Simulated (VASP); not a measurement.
# MgGaBO4 (Pnma) in VASP: electric field gradients with PBE

Aim: the electric field gradients of MgGaBO4 with PBE.

All numbers are computed with VASP 6.6.1; they aren't measurements. Logs are shortened: lines on timing, memory, paths and dates and some standing lists are left out, and cuts for length are marked.

### Step 1. The crystal as given

Symmetry: Pnma, No. 62, orthorhombic system. Conventional cell: a = 9.316 Å, b = 3.114 Å, c = 9.400 Å, α = 90.00°, β = 90.00°, γ = 90.00°. Mg (site symmetry m) is surrounded by 6 O at 2.01 to 2.19 Å. Ga (site symmetry m) has 6 O at 1.98 to 2.15 Å as nearest neighbours. B (site symmetry m) has 3 O at 1.34 to 1.42 Å as nearest neighbours. O (site symmetry m) is surrounded by 3 Ga at 1.98 to 2.00 Å and 1 Mg at 2.07 Å. O (site symmetry m) has 1 B at 1.34 Å as nearest neighbours. Around O (site symmetry m) lie 1 B at 1.42 Å. Around O (site symmetry m) lie 1 B at 1.41 Å.

The cell comes from a database or a generator and needn't be the stable form of this composition.

### Step 2. Electric field gradients, PBE

Input file INCAR:

```
PREC     = Accurate       # precision mode
ENCUT    = 520            # plane-wave cutoff, eV
EDIFF    = 1E-8           # SCF threshold, eV
ISMEAR   = -1             # smearing method
SIGMA    = 0.02           # smearing width, eV
LREAL    = Auto         
LASPH    = True           # aspherical terms in the spheres
NELM     = 100            # most SCF steps
ALGO     = Fast           # electronic algorithm
ISIF     = 2              # what is computed and relaxed
LWAVE    = False          # write WAVECAR
LCHARG   = False          # write CHGCAR
GGA      = PE             # functional
LEFG     = True         
NBANDS   = 104            # bands
```

Input file KPOINTS:

```
Automatic mesh
0
Gamma
  3 7 3
```

Input file POSCAR:

```
MgGaBO4
1.0
    9.3155850000      0.0000000000      0.0000000000
    0.0000000000      3.1136410000      0.0000000000
    0.0000000000      0.0000000000      9.4002990000
Mg Ga B O
4 4 4 16
Direct
    0.6039260000      0.2500000000      0.8126520000
    0.3960740000      0.7500000000      0.1873480000
    0.8960740000      0.7500000000      0.3126520000
    0.1039260000      0.2500000000      0.6873480000
    0.6154170000      0.2500000000      0.4297980000
    0.3845830000      0.7500000000      0.5702020000
    0.8845830000      0.7500000000      0.9297980000
    0.1154170000      0.2500000000      0.0702020000
    0.6637100000      0.2500000000      0.1270560000
    0.3362900000      0.7500000000      0.8729440000
    0.8362900000      0.7500000000      0.6270560000
    0.1637100000      0.2500000000      0.3729440000
    0.0080180000      0.2500000000      0.8855910000
    0.9919820000      0.7500000000      0.1144090000
    0.4919820000      0.7500000000      0.3855910000
    0.5080180000      0.2500000000      0.6144090000
    0.5200120000      0.2500000000      0.1292360000
    0.4799880000      0.7500000000      0.8707640000
    0.9799880000      0.7500000000      0.6292360000
    0.0200120000      0.2500000000      0.3707640000
    0.7408400000      0.2500000000      0.9968810000
    0.2591600000      0.7500000000      0.0031190000
    0.7591600000      0.7500000000      0.4968810000
    0.2408400000      0.2500000000      0.5031190000
    0.7415920000      0.2500000000      0.2560010000
    0.2584080000      0.7500000000      0.7439990000
    0.7584080000      0.7500000000      0.7560010000
    0.2415920000      0.2500000000      0.2439990000
```

Potentials or basis: VASP PAW PBE potentials, release 64 (Mg, Ga_d, B, O).

On the command line:

```console
$ cat potpaw_PBE.64/Mg/POTCAR potpaw_PBE.64/Ga_d/POTCAR potpaw_PBE.64/B/POTCAR potpaw_PBE.64/O/POTCAR > POTCAR
$ mpirun -np 1 vasp_std > vasp.out
```

OUTCAR:

```text
PREC = Accurate
   ENCUT = 520
   EDIFF = 1E-8
   ISMEAR = -1
   LREAL = Auto
   LASPH = True
   NELM = 100
   ISIF = 2
   GGA = PE

 ion  position               nearest neighbor table
   1  0.604  0.250  0.813-  18 2.01  18 2.01  16 2.07  21 2.15  27 2.19  27 2.19   7 3.24   7 3.24

   2  0.396  0.750  0.187-  17 2.01  17 2.01  15 2.07  22 2.15  28 2.19  28 2.19   8 3.24   8 3.24

   3  0.896  0.750  0.313-  20 2.01  20 2.01  14 2.07  23 2.15  25 2.19  25 2.19   5 3.24   5 3.24
[... 17 lines left out ...]
  15  0.492  0.750  0.386-   5 1.98   5 1.98   6 2.00   2 2.07
  16  0.508  0.250  0.614-   6 1.98   6 1.98   5 2.00   1 2.07
  17  0.520  0.250  0.129-   9 1.34   2 2.01   2 2.01
  18  0.480  0.750  0.871-  10 1.34   1 2.01   1 2.01
  19  0.980  0.750  0.629-  11 1.34   4 2.01   4 2.01
  20  0.020  0.250  0.371-  12 1.34   3 2.01   3 2.01
  21  0.741  0.250  0.997-   9 1.42   7 2.15   7 2.15   1 2.15
  22  0.259  0.750  0.003-  10 1.42   8 2.15   8 2.15   2 2.15
  23  0.759  0.750  0.497-  11 1.42   5 2.15   5 2.15   3 2.15
  24  0.241  0.250  0.503-  12 1.42   6 2.15   6 2.15   4 2.15
  25  0.742  0.250  0.256-   9 1.41   5 2.01   3 2.19   3 2.19
  26  0.258  0.750  0.744-  10 1.41   6 2.01   4 2.19   4 2.19
  27  0.758  0.750  0.756-  11 1.41   7 2.01   1 2.19   1 2.19
  28  0.242  0.250  0.244-  12 1.41   8 2.01   2 2.19   2 2.19

  LATTYP: Found a simple orthorhombic cell.
 ALAT       =     3.1136410000
 B/A-ratio  =     2.9918622603
 C/A-ratio  =     3.0190696358

  Lattice vectors:

 A1 = (   0.0000000000,  -3.1136410000,   0.0000000000)
 A2 = (   9.3155850000,   0.0000000000,   0.0000000000)
 A3 = (   0.0000000000,   0.0000000000,   9.4002990000)

Analysis of symmetry for initial positions (statically):
=====================================================================
 Subroutine PRICEL returns:
 Original cell was already a primitive cell.

 Routine SETGRP: Setting up the symmetry group for a
 simple orthorhombic supercell.

 Subroutine GETGRP returns: Found  8 space group operations
 (whereof  2 operations were pure point group operations)
 out of a pool of  8 trial point group operations.

The static configuration has the point symmetry S_2 .
 The point group associated with its full space group is D_2h.

Analysis of symmetry for dynamics (positions and initial velocities):
[... 1800 lines left out ...]
  Direction    XX          YY          ZZ          XY          YZ          ZX
  --------------------------------------------------------------------------------------
  -------------------------------------------------------------------------------------
  Total        0.5995809     -0.2021435      0.0407212      0.0000000      0.0000000      0.0000000
  in kB        3.5232060     -1.1878186      0.2392823      0.0000000      0.0000000      0.0000000
  external PRESSURE =       0.8582232 kB  Pullay stress =       0.0000000 kB

 VOLUME and BASIS-vectors are now :
 -----------------------------------------------------------------------------
  energy-cutoff  :      520.00
  volume of cell :      272.66
      direct lattice vectors                 reciprocal lattice vectors
     9.315585000  0.000000000  0.000000000     0.107346989  0.000000000  0.000000000
     0.000000000  3.113641000  0.000000000     0.000000000  0.321167405  0.000000000
     0.000000000  0.000000000  9.400299000     0.000000000  0.000000000  0.106379595

 POSITION                                       TOTAL-FORCE (eV/Angst)
 -----------------------------------------------------------------------------------
      5.62592      0.77841      7.63917        -0.026946     -0.000000      0.060594
      3.68966      2.33523      1.76113         0.026946      0.000000     -0.060594
      8.34745      2.33523      2.93902         0.026946      0.000000      0.060594
      0.96813      0.77841      6.46128        -0.026946      0.000000     -0.060594
      5.73297      0.77841      4.04023         0.032907     -0.000000      0.070859
      3.58262      2.33523      5.36007        -0.032907      0.000000     -0.070859
[... 20 lines left out ...]
      7.06501      2.33523      7.10664        -0.078400      0.000000      0.062532
      2.25057      0.77841      2.29366         0.078400     -0.000000     -0.062532
 -----------------------------------------------------------------------------------
    total drift:                               -0.000000     -0.000000      0.000000

  FREE ENERGIE OF THE ION-ELECTRON SYSTEM (eV)
  ---------------------------------------------------
  free  energy   TOTEN  =      -189.6037517276 eV

  energy  without entropy=     -189.6037517276  energy(sigma->0) =     -189.60375173

 Electric field gradients (V/A^2)
---------------------------------------------------------------------
 ion       V_xx      V_yy      V_zz      V_xy      V_xz      V_yz
---------------------------------------------------------------------
   1       0.782    -3.859     3.077    -0.000    -3.974     0.000
   2       0.782    -3.859     3.077    -0.000    -3.974     0.000
   3       0.782    -3.859     3.077    -0.000     3.974     0.000
   4       0.782    -3.859     3.077     0.000     3.974     0.000
   5      13.051   -15.958     2.908     0.000    37.691    -0.000
   6      13.051   -15.958     2.908    -0.000    37.691     0.000
[... 20 lines left out ...]
  27     -27.635   -26.236    53.870     0.000   -12.524    -0.000
  28     -27.635   -26.236    53.870     0.000   -12.524    -0.000
---------------------------------------------------------------------

 Electric field gradients after diagonalization (V/A^2)
 (convention: |V_zz| > |V_xx| > |V_yy|)
----------------------------------------------------------------------
 ion       V_xx      V_yy      V_zz     asymmetry (V_yy - V_xx)/ V_zz
----------------------------------------------------------------------
   1      -3.859    -2.207     6.066       0.272
   2      -3.859    -2.207     6.066       0.272
   3      -3.859    -2.207     6.066       0.272
   4      -3.859    -2.207     6.066       0.272
   5     -30.052   -15.958    46.010       0.306
   6     -30.052   -15.958    46.010       0.306
[... 20 lines left out ...]
  27     -29.516   -26.236    55.752       0.059
  28     -29.516   -26.236    55.752       0.059
----------------------------------------------------------------------

           NMR quadrupolar parameters

 Cq : quadrupolar parameter    Cq=e*Q*V_zz/h
 eta: asymmetry parameters     (V_yy - V_xx)/ V_zz
 Q  : nuclear electric quadrupole moment in mb (millibarn)
----------------------------------------------------------------------
 ion       Cq(MHz)       eta       Q (mb)
----------------------------------------------------------------------
   1       0.015       0.272       1.000
   2       0.015       0.272       1.000
   3       0.015       0.272       1.000
   4       0.015       0.272       1.000
   5       0.111       0.306       1.000
   6       0.111       0.306       1.000
[... 20 lines left out ...]
  27       0.135       0.059       1.000
  28       0.135       0.059       1.000
----------------------------------------------------------------------
```

OSZICAR:

```text
N       E                     dE             d eps       ncg     rms          rms(c)
DAV:   1     0.252076071290E+04    0.25208E+04   -0.72568E+04  4064   0.227E+03
DAV:   2     0.414526943839E+03   -0.21062E+04   -0.19482E+04  3664   0.738E+02
DAV:   3    -0.159737532279E+03   -0.57426E+03   -0.55348E+03  3976   0.263E+02
[... 14 lines left out ...]
RMM:  18    -0.189603751458E+03    0.48336E-07   -0.39919E-06  5473   0.552E-03    0.843E-04
RMM:  19    -0.189603751600E+03   -0.14213E-06   -0.15390E-06  5265   0.287E-03    0.206E-04
RMM:  20    -0.189603751680E+03   -0.79746E-07   -0.44883E-07  4767   0.184E-03    0.351E-04
RMM:  21    -0.189603751718E+03   -0.38637E-07   -0.17553E-07  4153   0.913E-04    0.126E-04
RMM:  22    -0.189603751728E+03   -0.93278E-08   -0.52076E-08  3662   0.683E-04
   1 F= -.18960375E+03 E0= -.18960375E+03  d E =-.252894E-11
```

stdout:

```text
POSCAR found type information on POSCAR MgGaB O
 POSCAR found :  4 types and      28 ions
 scaLAPACK will be used
 LDA part: xc-table for (Slater+PW92), standard interpolation
 POSCAR, INCAR and KPOINTS ok, starting setup
 FFT: planning ... GRIDC
 FFT: planning ... GRID_SOFT
 FFT: planning ... GRID
 WAVECAR not read
 entering main loop
WARNING in EDDRMM: call to ZHEGV failed, returncode =   8  4     40
WARNING in EDDRMM: call to ZHEGV failed, returncode =   8  4     44
WARNING in EDDRMM: call to ZHEGV failed, returncode =   8  4     92
ion   1

ion   2

ion   3

ion   4

ion   5

ion   6

ion   7

ion   8

ion   9

ion  10

ion  11

ion  12

ion  13

ion  14

ion  15

ion  16

ion  17

ion  18

ion  19

ion  20

ion  21

ion  22

ion  23

ion  24

ion  25

ion  26

ion  27

ion  28
```

Run time: 24 min. Hardware: 1 thread of AMD EPYC 7R13 (Zen 3), shared host; peak memory 0.47 GiB.

What came out:

```
Free energy            : -189.6038 eV
Pressure               : 0.1 GPa
Largest force          : 0.124 eV/Å
Band gap on the k mesh : 3.10 eV, indirect (least direct gap 3.12 eV)
```

Forces in eV/Å, atoms in the order of the input:
```
Mg  -0.027  0.000  0.061
Mg   0.027  0.000 -0.061
Mg   0.027  0.000  0.061
Mg  -0.027  0.000 -0.061
Ga   0.033  0.000  0.071
Ga  -0.033  0.000 -0.071
Ga  -0.033  0.000  0.071
Ga   0.033  0.000 -0.071
B    0.124  0.000  0.007
B   -0.124  0.000 -0.007
B   -0.124  0.000  0.007
B    0.124  0.000 -0.007
O    0.068  0.000 -0.094
O   -0.068  0.000  0.094
O   -0.068  0.000 -0.094
O    0.068  0.000  0.094
O   -0.109  0.000  0.054
O    0.109  0.000 -0.054
O    0.109  0.000  0.054
O   -0.109  0.000 -0.054
O   -0.019  0.000  0.084
O    0.019  0.000 -0.084
O    0.019  0.000  0.084
O   -0.019  0.000 -0.084
O    0.078  0.000  0.063
O   -0.078  0.000 -0.063
O   -0.078  0.000  0.063
O    0.078  0.000 -0.063
```

Electric field gradients, principal values (V/Å²):
```tsv
atom	Vxx	Vyy	Vzz
1 Mg	-2.207	-3.859	6.066
2 Mg	-2.207	-3.859	6.066
3 Mg	-2.207	-3.859	6.066
4 Mg	-2.207	-3.859	6.066
5 Ga	-15.958	-30.052	46.010
6 Ga	-15.958	-30.052	46.010
7 Ga	-15.958	-30.052	46.010
8 Ga	-15.958	-30.052	46.010
9 B	-11.174	-22.534	33.708
10 B	-11.174	-22.534	33.708
11 B	-11.174	-22.534	33.708
12 B	-11.174	-22.534	33.708
13 O	17.663	22.288	-39.951
14 O	17.663	22.288	-39.951
15 O	17.663	22.288	-39.951
16 O	17.663	22.288	-39.951
17 O	26.238	56.646	-82.884
18 O	26.238	56.646	-82.884
19 O	26.238	56.646	-82.884
20 O	26.238	56.646	-82.884
21 O	22.323	54.020	-76.343
22 O	22.323	54.020	-76.343
23 O	22.323	54.020	-76.343
24 O	22.323	54.020	-76.343
25 O	-26.236	-29.516	55.752
26 O	-26.236	-29.516	55.752
27 O	-26.236	-29.516	55.752
28 O	-26.236	-29.516	55.752
```

Caveat: an odd mesh through Γ misses points on the zone boundary, where band edges often lie.
